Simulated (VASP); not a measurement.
# ZnS, spontaneous polarisation by Berry phases: which settings are enough?

ZnS, P6_3mc (no. 186), 4 atoms in the cell. PBEsol, Berry-phase polarisation along a path; PAW potentials Zn, S (PBE set). VASP 6.6.1.

Wanted: polarisation against the centrosymmetric parent within 0.01 C/m²; energy over the polar cell at the parent within 0.002 eV/atom.

Geometry: relaxed with this functional.

Polarisation against the centrosymmetric parent: it's counted from the planar hexagonal cell (step 0 of the path), so it is far larger than values against zinc blende.

The series start from Points on the path: 5; k mesh: 6x6x4; Plane-wave cutoff (eV): 360; SCF threshold (eV): 1e-6; Precision mode: Accurate; Projectors in real space: False. Each series keeps the choices made before it, and each single choice may use up half of a tolerance. Times cover all steps of a run.

## Points on the path

| Points on the path | Polarisation against the centrosymmetric parent (C/m²) | Energy over the polar cell at the parent (eV/atom) | Time (s) |
|---|---|---|---|
| 2 | 0.643 | 0.2173 | 11 |
| 3 | 0.643 | 0.2173 | 16 |
| 5 | 0.643 | 0.2173 | 28 |
| 9 (reference) | 0.643 | 0.2173 | 47 |

Chosen: 2, the loosest value from which every tighter one stays within half of the tolerance.

## k mesh

| k mesh | Polarisation against the centrosymmetric parent (C/m²) | Energy over the polar cell at the parent (eV/atom) | Time (s) |
|---|---|---|---|
| 4x4x2 | 0.642 | 0.2215 | 4.9 |
| 6x6x4 | 0.643 | 0.2173 | 11 |
| 8x8x4 | 0.643 | 0.2169 | 14 |
| 10x10x6 (reference) | 0.644 | 0.2169 | 27 |

Chosen: 6x6x4.

## Plane-wave cutoff (eV)

| Plane-wave cutoff (eV) | Polarisation against the centrosymmetric parent (C/m²) | Energy over the polar cell at the parent (eV/atom) | Time (s) |
|---|---|---|---|
| 220 | 0.643 | 0.2153 | 7.0 |
| 280 | 0.643 | 0.2173 | 8.2 |
| 320 | 0.643 | 0.2172 | 8.5 |
| 360 | 0.643 | 0.2173 | 11 |
| 440 (reference) | 0.643 | 0.2176 | 16 |

Chosen: 280.

## SCF threshold (eV)

| SCF threshold (eV) | Polarisation against the centrosymmetric parent (C/m²) | Energy over the polar cell at the parent (eV/atom) | Time (s) |
|---|---|---|---|
| 0.001 | 0.643 | 0.2173 | 7.2 |
| 0.0001 | 0.643 | 0.2173 | 7.4 |
| 1e-5 | 0.643 | 0.2173 | 7.8 |
| 1e-6 | 0.643 | 0.2173 | 8.2 |
| 1e-7 (reference) | 0.643 | 0.2173 | 8.8 |

Chosen: 0.001.

## Precision mode

| Precision mode | Polarisation against the centrosymmetric parent (C/m²) | Energy over the polar cell at the parent (eV/atom) | Time (s) |
|---|---|---|---|
| Accurate | 0.643 | 0.2173 | 7.2 |
| Normal | 0.643 | 0.2174 | 4.9 |
| Single | 0.643 | 0.2175 | 6.8 |

Chosen: Accurate; Normal would be accurate enough too and is faster here.

## Projectors in real space

| Projectors in real space | Polarisation against the centrosymmetric parent (C/m²) | Energy over the polar cell at the parent (eV/atom) | Time (s) |
|---|---|---|---|
| False | 0.643 | 0.2173 | 7.2 |
| Auto | 0.643 | 0.2173 | 9.6 |

Chosen: False; no other choice that stays within half of the tolerance saves 30 % of the time.

## All choices together

| Input | Polarisation against the centrosymmetric parent (C/m²) | Energy over the polar cell at the parent (eV/atom) | Time (s) |
|---|---|---|---|
| program defaults, KSPACING-like mesh of 0.5 per A (naive) | no result | no result | 5.9 |
| chosen settings | 0.643 | 0.2173 | 7.2 |
| reference settings throughout | 0.644 | 0.2172 | 226 |

The tolerance is met.

## The input

INCAR:
```
ALGO     = Normal         # electronic algorithm
DIPOL    = 0.127 0.213 0.319
EDIFF    = 0.001          # SCF threshold, eV
ENCUT    = 280            # plane-wave cutoff, eV
GGA      = PS             # functional
ISMEAR   = 0              # smearing method
KPAR     = 1            
LASPH    = T              # aspherical terms in the spheres
LCALCPOL = T            
LCHARG   = F              # write CHGCAR
LREAL    = F              # projectors in reciprocal space
LWAVE    = F              # write WAVECAR
NELM     = 120            # most SCF steps
PREC     = Accurate       # precision mode
SIGMA    = 0.02           # smearing width, eV
```

KPOINTS:
```
Automatic mesh
0
Gamma
  6 6 4
  0 0 0
```

POSCAR.step1:
```
SZn
 1.0000000000000000
     3.7850983171618293    0.0000000000000000    0.0000000000000000
    -1.8925491585809147    3.2779912984618340    0.0000000000000000
     0.0000000000000000    0.0000000000000000    6.2129729264325873
 Zn  S
   2   2
Direct
  0.6666666667000030  0.3333333332999969  0.4424999999999990
  0.3333333332999970  0.6666666667000030 -0.0575000000000011
  0.6666666667000030  0.3333333332999969  0.9424999999999989
  0.3333333332999970  0.6666666667000030  0.4424999999999990
```

POSCAR.step2:
```
SZn
 1.0000000000000000
     3.7850983171618293    0.0000000000000000    0.0000000000000000
    -1.8925491585809147    3.2779912984618340    0.0000000000000000
     0.0000000000000000    0.0000000000000000    6.2129729264325873
 Zn  S
   2   2
Direct
  0.6666666667000030  0.3333333332999969  0.5054187349663031
  0.3333333332999970  0.6666666667000030  0.0054187349663030
  0.6666666667000030  0.3333333332999969  0.8795812650336947
  0.3333333332999970  0.6666666667000030  0.3795812650336949
```

Commands (each step's output is kept before the next begins):
```
cat potpaw_PBE.64/Zn/POTCAR potpaw_PBE.64/S/POTCAR > POTCAR
cp POSCAR.step1 POSCAR
mpirun -np 4 vasp_std > vasp.out
rm WAVECAR CHG
cp POSCAR.step2 POSCAR
mpirun -np 4 vasp_std > vasp.out
```

Limits: two points leave the branch of the polarisation undecided.

The chosen input took VASP 6.6.1 7.2 s on 4 cores (Intel Xeon 6975P-C (Granite Rapids)), a shared host.

## An input that fails: band parallelism (NCORE) with Berry phases

It stopped.

Changes against the starting input:
```
+ NCORE = 2
```
